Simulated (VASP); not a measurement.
Fe3Re, 8 atoms in the cell. Symmetry: P6_3/mmc, No. 194, hexagonal system. The conventional cell has a = 5.094 Å, b = 5.094 Å, c = 4.060 Å, α = 90.00°, β = 90.00°, γ = 120.00°. Around Fe (site symmetry mm2) lie 8 Fe at 2.48 to 2.61 Å and 4 Re at 2.53 to 2.55 Å. Re (site symmetry -6m2) is surrounded by 12 Fe at 2.53 to 2.55 Å. The cell comes from a database or a generator and needn't be the stable form of this composition.

* Program: VASP 6.6.1
* Task: single point
* Functional: PBE
* Potentials or basis: VASP PAW PBE potentials, release 64 (Fe, Re)
* Cutoff: 520 eV
* k mesh: 6 × 6 × 4
* Occupations: gaussian, width 0.1 eV
* Spin: no spin polarisation
* Dipole correction: no
* Further INCAR settings: ALGO = Fast; EDIFF = 1e-06; NBANDS = 41

Potentials or basis: VASP PAW PBE potentials, release 64 (Fe, Re).

Launch:

```bash
$ cat potpaw_PBE.64/Fe/POTCAR potpaw_PBE.64/Re/POTCAR > POTCAR
$ mpirun -np 1 vasp_std > vasp.out
```

Hardware: 1 thread of AMD EPYC 9R45 (Zen 5), with other jobs on the host.

Problem. Estimate the wall time of this run.

Solution. Run time: 110 s on 1 thread of AMD EPYC 9R45 (Zen 5), with other jobs on the host, peak memory 0.21 GiB. Counts: scf iterations 21, k points 21.
